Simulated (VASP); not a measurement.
# LuSe in VASP: a series of runs

LuSe is run at these levels: PBEsol; tasks: single point.

Everything below comes from runs of VASP 6.6.1. Logs are shortened: lines on timing, memory, paths and dates and some standing lists are left out, and cuts for length are marked.

## Step 1: The cell of the first run

It takes space group I4/mmm (No. 139, tetragonal). Conventional cell: a = 3.903 Å, b = 3.903 Å, c = 5.576 Å, α = 90.00°, β = 90.00°, γ = 90.00°. Lu (site symmetry 4/mmm) has 6 Se at 2.76 to 2.79 Å within 3.6 Å. Within 3.6 Å of Se (site symmetry 4/mmm) lie 6 Lu at 2.76 to 2.79 Å.

## Step 2: Single point, PBEsol (equal xx and yy strain of -1 %)

The input, INCAR:

```
PREC = Accurate ; ENCUT = 600
EDIFF = 1E-6 ; ISMEAR = -1
SIGMA = 0.02 ; LREAL = F
LASPH = T ; NELM = 120
ALGO = Normal ; ISIF = 2
LWAVE = F ; LCHARG = F
GGA = PS ; NBANDS = 22
GGA_COMPAT = F
```

The input, KPOINTS:

```
Automatic mesh
0
Gamma
  9 9 9
```

The input, POSCAR:

```
LuSe
1.0
    0.0000000000      2.7601200000      2.7880000000
    2.7601200000      0.0000000000      2.7880000000
    2.7601200000      2.7601200000      0.0000000000
Lu Se
1 1
Direct
    0.0000000000      0.0000000000      0.0000000000
    0.5000000000      0.5000000000      0.5000000000
```

Potentials or basis: VASP PAW PBE potentials, release 64 (Lu, Se).

Command:

```
> cat potpaw_PBE.64/Lu/POTCAR potpaw_PBE.64/Se/POTCAR > POTCAR
> mpirun -np 1 vasp_std > vasp.out
```

OUTCAR:

```text
PREC = Accurate
   ENCUT = 600
   EDIFF = 1E-6
   ISMEAR = -1
   LREAL = F
   LASPH = T
   NELM = 120
   ISIF = 2
   GGA = PS

 ion  position               nearest neighbor table
   1  0.000  0.000  0.000-   2 2.76   2 2.76   2 2.76   2 2.76   2 2.79   2 2.79
   2  0.500  0.500  0.500-   1 2.76   1 2.76   1 2.76   1 2.76   1 2.79   1 2.79

  LATTYP: Found a body centered tetragonal cell.
 ALAT       =     3.9033991378
 C/A-ratio  =     1.4284985479

  Lattice vectors:

 A1 = (  -2.7601200000,   0.0000000000,   2.7880000000)
 A2 = (   2.7601200000,   0.0000000000,   2.7880000000)
 A3 = (   0.0000000000,   2.7601200000,  -2.7880000000)

Analysis of symmetry for initial positions (statically):
=====================================================================
 Subroutine PRICEL returns:
 Original cell was already a primitive cell.

 Routine SETGRP: Setting up the symmetry group for a
 body centered tetragonal supercell.

 Subroutine GETGRP returns: Found 16 space group operations
 (whereof 16 operations were pure point group operations)
 out of a pool of 16 trial point group operations.

The static configuration has the point symmetry D_4h.

Analysis of symmetry for dynamics (positions and initial velocities):
=====================================================================
 Subroutine PRICEL returns:
 Original cell was already a primitive cell.

 Routine SETGRP: Setting up the symmetry group for a
 body centered tetragonal supercell.

 Subroutine GETGRP returns: Found 16 space group operations
 (whereof 16 operations were pure point group operations)
 out of a pool of 16 trial point group operations.

The dynamic configuration has the point symmetry D_4h.

 Subroutine INISYM returns: Found 16 space group operations
 (whereof 16 operations are pure point group operations),
 and found     1 'primitive' translations

----------------------------------------------------------------------------------------

                                     Primitive cell

  volume of cell :      42.4794

  direct lattice vectors                    reciprocal lattice vectors
     0.000000000  2.760120000  2.788000000    -0.181151544  0.181151544  0.179340029
     2.760120000  0.000000000  2.788000000     0.181151544 -0.181151544  0.179340029
     2.760120000  2.760120000  0.000000000     0.181151544  0.181151544 -0.179340029

  length of vectors
     3.923162808  3.923162808  3.903399138     0.312721297  0.312721297  0.312721297

  position of ions in fractional coordinates (direct lattice)
     0.000000000  0.000000000  0.000000000
     0.500000000  0.500000000  0.500000000

  ion indices of the primitive-cell ions
   primitive index   ion index
                 1           1
                 2           2

----------------------------------------------------------------------------------------

 KPOINTS: Automatic mesh

Automatic generation of k-mesh.
 Grid dimensions read from file:
 generate k-points for:    9    9    9

 Generating k-lattice:

  Cartesian coordinates                     Fractional coordinates (reciprocal lattice)
    -0.020127949  0.020127949  0.019926670     0.111111111  0.000000000  0.000000000
     0.020127949 -0.020127949  0.019926670     0.000000000  0.111111111  0.000000000
     0.020127949  0.020127949 -0.019926670    -0.000000000 -0.000000000  0.111111111

  Length of vectors
     0.034746811  0.034746811  0.034746811

  Shift w.r.t. Gamma in fractional coordinates (k-lattice)
     0.000000000  0.000000000  0.000000000

 Subroutine IBZKPT returns following result:
 ===========================================

 Found     75 irreducible k-points:

 Following reciprocal coordinates:
            Coordinates               Weight
  0.000000  0.000000  0.000000      1.000000
  0.111111 -0.000000  0.000000      8.000000
  0.222222 -0.000000  0.000000      8.000000
  0.333333  0.000000  0.000000      8.000000
  0.444444 -0.000000  0.000000      8.000000
  0.111111  0.111111  0.000000      2.000000
[... 16 lines left out ...]
 -0.333333  0.333333  0.000000      4.000000
  0.444444  0.444444  0.000000      2.000000
 [... further k-points ...]
   k-points           NKPTS =     75   k-points in BZ     NKDIM =     75   number of bands    NBANDS=     22
   number of dos      NEDOS =    301   number of ions     NIONS =      2
   total plane-waves  NPLWV =  32768
   dimension x,y,z NGX =    32 NGY =   32 NGZ =   32
   dimension x,y,z NGXF=    64 NGYF=   64 NGZF=   64
   ions per type =               1   1
   NGX,Y,Z   is equivalent  to a cutoff of  13.56, 13.56, 13.63 a.u.
   NGXF,Y,Z  is equivalent  to a cutoff of  27.12, 27.12, 27.26 a.u.
 SYSTEM =  unknown system
   PREC   = accura    normal or accurate (medium, high low for compatibility)
   ISTART =      0    job   : 0-new  1-cont  2-samecut
   ICHARG =      2    charge: 1-file 2-atom 10-const
   ISPIN  =      1    spin polarized calculation?
   LNONCOLLINEAR =      F non collinear calculations
   LSORBIT =      F    spin-orbit coupling
   LASPH  =      T    aspherical Exc in radial PAW
   ENCUT  =  600.0 eV  44.10 Ry    6.64 a.u.   7.84  7.84  7.80*2*pi/ulx,y,z
   NELM   =    120;   NELMIN=  2; NELMDL= -5     # of ELM steps
   EDIFF  = 0.1E-05   stopping-criterion for ELM
   LREAL  =      F    real-space projection
   EDIFFG = 0.1E-04   stopping-criterion for IOM
   NSW    =      0    number of steps for IOM
   IBRION =     -1    ionic relax: 0-MD 1-quasi-New 2-CG
   NFREE  =      0    steps in history (QN), initial steepest desc. (CG)
   ISIF   =      2    stress and relaxation
   ISYM   =      2    0-nonsym 1-usesym 2-fastsym
   POTIM  = 0.5000    time-step for ionic-motion
   TEBEG  =    0.0;   TEEND  =   0.0 temperature during run
   PSTRESS=    0.0 pullay stress
   NELECT =      31.0000    total number of electrons
   NUPDOWN=      -1.0000    fix difference up-down
   EMIN   =  10.00;   EMAX   =-10.00  energy-range for DOS
   EFERMI =   0.00;   METHOD = LEGACY
   ISMEAR =    -1;   SIGMA  =   0.02  broadening in eV -4-tet -1-fermi 0-gaus
   EFERMI_NEDOS =   21; number of points for ismear=-14 and -15
   IALGO  =     38    algorithm
   IMIX   =      4    mixing-type and parameters
     AMIX     =   0.40;   BMIX     =  1.00
     AMIX_MAG =   1.60;   BMIX_MAG =  1.00
  volume/ion in A,a.u.               =      21.24       143.33
  Fermi-wavevector in a.u.,A,eV,Ry     =   1.473904  2.785274 29.557197  2.172393
  Thomas-Fermi vector in A             =   2.588740
   LORBIT       =      0    0 simple, 1 ext, 2 COOP (PROOUT), +10 PAW based schemes
   GGA     = PS    functional components
   LHFCALC =     F    Hartree Fock is set to
   AEXX    =    0.0000 exact exchange contribution
   IVDW    =     0    specifies the selected vdW correction
   LEPSILON=     F    determine dielectric tensor
   LRPA    =     F    only Hartree local field effects (RPA)
 non-spin polarized calculation
  energy-cutoff  :      600.00
  volume of cell :       42.48
 maximum number of plane-waves:      1434
   NGX = 15   NGY = 15   NGZ = 15

 number of electron      31.0000007 magnetization

 Free energy of the ion-electron system (eV)
  ---------------------------------------------------
  ext. energy  EPLUGINS =         0.00000000
  ---------------------------------------------------
  free energy    TOTEN  =       -12.03506416 eV

  energy without entropy =      -12.03286497  energy(sigma->0) =      -12.03396456

 E-fermi :   5.8942     XC(G=0): -11.3503

 val. band max:        5.8758009496   @ k =   0.4444   0.1111   0.2222
 cond. band min:       5.9100371513   @ k =   0.1111  -0.0000   0.0000
 fundamental gap:      0.0342362018
 Fermi energy:         5.8942107950

 k-point     1 :       0.0000    0.0000    0.0000
  band No.  band energies     occupation
      1     -51.3971      2.00000
      2     -22.0696      2.00000
      3     -22.0687      2.00000
      4     -22.0687      2.00000
      5     -10.0692      2.00000
      6      -0.3092      2.00000
[... 14 lines left out ...]
     21       6.5852      0.00000
     22      12.4090      0.00000

 k-point     2 :       0.1111   -0.0000    0.0000
  band No.  band energies     occupation
      1     -51.3964      2.00000
      2     -22.0948      2.00000
      3     -22.0714      2.00000
      4     -22.0703      2.00000
      5      -9.9329      2.00000
      6      -0.3390      2.00000
[... 14 lines left out ...]
     21       7.3470      0.00000
     22      12.9881      0.00000

 k-point     3 :       0.2222   -0.0000    0.0000
  band No.  band energies     occupation
      1     -51.3948      2.00000
      2     -22.1592      2.00000
      3     -22.0766      2.00000
      4     -22.0745      2.00000
      5      -9.5659      2.00000
      6      -0.5082      2.00000
[... 14 lines left out ...]
     21       9.1071      0.00000
     22      13.8042      0.00000

 k-point     4 :       0.3333    0.0000    0.0000
  band No.  band energies     occupation
      1     -51.3929      2.00000
      2     -22.2306      2.00000
      3     -22.0826      2.00000
      4     -22.0792      2.00000
      5      -9.0975      2.00000
      6      -1.2101      2.00000
[... 14 lines left out ...]
     21      10.4737      0.00000
     22      13.3047      0.00000

 k-point     5 :       0.4444   -0.0000    0.0000
  band No.  band energies     occupation
      1     -51.3916      2.00000
      2     -22.2762      2.00000
      3     -22.0864      2.00000
      4     -22.0822      2.00000
      5      -8.7488      2.00000
      6      -1.8887      2.00000
[... 417 lines left out ...]
 k-point    22 :      -0.4444    0.3333    0.0000
  band No.  band energies     occupation
      1     -51.3899      2.00000
      2     -22.2166      2.00000
      3     -22.1643      2.00000
      4     -22.1165      2.00000
      5      -8.9621      2.00000
      6      -0.5415      2.00000
[... 14 lines left out ...]
     21      10.2425      0.00000
     22      13.3055      0.00000

 k-point    23 :      -0.3333    0.3333    0.0000
  band No.  band energies     occupation
      1     -51.3901      2.00000
      2     -22.2071      2.00000
      3     -22.1856      2.00000
      4     -22.1034      2.00000
      5      -8.8462      2.00000
      6      -0.8679      2.00000
[... 14 lines left out ...]
     21      11.0866      0.00000
     22      13.2934      0.00000

 k-point    24 :       0.4444    0.4444    0.0000
  band No.  band energies     occupation
      1     -51.3899      2.00000
      2     -22.2288      2.00000
      3     -22.1309      2.00000
      4     -22.1309      2.00000
      5      -9.1491      2.00000
      6      -0.3675      2.00000
[... 14 lines left out ...]
     21      10.1560      0.00000
     22      14.2967      0.00000

 [... further k-points ...]

------------------------ aborting loop because EDIFF is reached ----------------------------------------

  FORCE on cell =-STRESS in cart. coord.  units (eV):
  Direction    XX          YY          ZZ          XY          YZ          ZX
  --------------------------------------------------------------------------------------
  -------------------------------------------------------------------------------------
  Total        0.4774285      0.4774285     -0.0439966      0.0000000      0.0000000      0.0000000
  in kB       18.0069512     18.0069512     -1.6593983      0.0000000      0.0000000      0.0000000
  external PRESSURE =      11.4515014 kB  Pullay stress =       0.0000000 kB

 VOLUME and BASIS-vectors are now :
 -----------------------------------------------------------------------------
  energy-cutoff  :      600.00
  volume of cell :       42.48
      direct lattice vectors                 reciprocal lattice vectors
     0.000000000  2.760120000  2.788000000    -0.181151544  0.181151544  0.179340029
     2.760120000  0.000000000  2.788000000     0.181151544 -0.181151544  0.179340029
     2.760120000  2.760120000  0.000000000     0.181151544  0.181151544 -0.179340029

 POSITION                                       TOTAL-FORCE (eV/Angst)
 -----------------------------------------------------------------------------------
      0.00000      0.00000      0.00000         0.000000     -0.000000      0.000000
      2.76012      2.76012      2.78800        -0.000000      0.000000     -0.000000
 -----------------------------------------------------------------------------------
    total drift:                                0.000000     -0.000000     -0.000000

  FREE ENERGIE OF THE ION-ELECTRON SYSTEM (eV)
  ---------------------------------------------------
  free  energy   TOTEN  =       -12.0350641616 eV

  energy  without entropy=      -12.0328649684  energy(sigma->0) =      -12.03396456
```

It took 54 s on 1 thread of Intel Xeon (Emerald Rapids), shared host; peak memory 0.25 GiB.

What came out:

```
Free energy            : -12.0351 eV
Pressure               : 1.1 GPa
Band gap on the k mesh : zero (an odd number of electrons rules out a gap without spin polarisation)
```

Caveat: the cell differs from its parent crystal (equal xx and yy strain of -1 %); the PAW data sets were made with another functional, which shifts forces and pressure a little; spin-orbit coupling is left out, which moves the levels of the heavy elements; an odd number of electrons without spin polarisation forces a metal; a magnetic or distorted state may lie lower.

## Step 3: Single point, PBEsol (equal xy, yz and zx shear strains of -2 %)

The input, INCAR:

```
SYSTEM = LuSe
ALGO = Normal
EDIFF = 1E-6
ENCUT = 520
GGA = PS
ISIF = 2
ISMEAR = -1
LASPH = .TRUE.
LCHARG = .TRUE.
LELF = .TRUE.
LREAL = .FALSE.
LVHAR = .TRUE.
LWAVE = .FALSE.
NBANDS = 22
NELM = 60
PREC = Accurate
SIGMA = 0.02
```

The input, KPOINTS:

```
k-points
0
G
  9 9 9
  0 0 0
```

The input, POSCAR:

```
LuSe
1.0
   -0.0557600000      2.7601200000      2.7601200000
    2.7601200000     -0.0557600000      2.7601200000
    2.7601200000      2.7601200000     -0.0557600000
Lu Se
1 1
Direct
    0.0000000000      0.0000000000      0.0000000000
    0.5000000000      0.5000000000      0.5000000000
```

Potentials or basis: VASP PAW PBE potentials, release 64 (Lu, Se).

Command:

```
> cat potpaw_PBE.64/Lu/POTCAR potpaw_PBE.64/Se/POTCAR > POTCAR
> mpirun -np 1 vasp_std > vasp.out
```

Wall time 2.9 min (1 thread of Intel Xeon 8481C, shared host); peak memory 0.24 GiB.

The run converged. Its results:

```yaml
Free_energy: -12.0376 eV
Pressure: -0.8 GPa
Band_gap_on_the_k_mesh: zero (an odd number of electrons rules out a gap without spin polarisation)
```

Stress tensor (GPa, compression positive):
```
-0.79  0.14  0.14
 0.14 -0.79  0.14
 0.14  0.14 -0.79
```

Levels at points of the mesh, in eV from the Fermi level:
| k point | band 11 | band 12 | band 13 | band 14 | band 15 | band 16 | band 17 | band 18 | band 19 | band 20 |
| --- | --- | --- | --- | --- | --- | --- | --- | --- | --- | --- |
| (0.00, 0.00, 0.00) | -6.04 | -6.04 | -2.97 | -2.97 | -2.81 | -0.35 | -0.35 | -0.11 | 0.35 | 0.69 |

Caveat: the cell differs from its parent crystal (equal xy, yz and zx shear strains of -2 %); the PAW data sets were made with another functional, which shifts forces and pressure a little; spin-orbit coupling is left out, which moves the levels of the heavy elements; an odd number of electrons without spin polarisation forces a metal; a magnetic or distorted state may lie lower.

The gap in the log of VASP goes by the Fermi energy; the results here count the filled bands.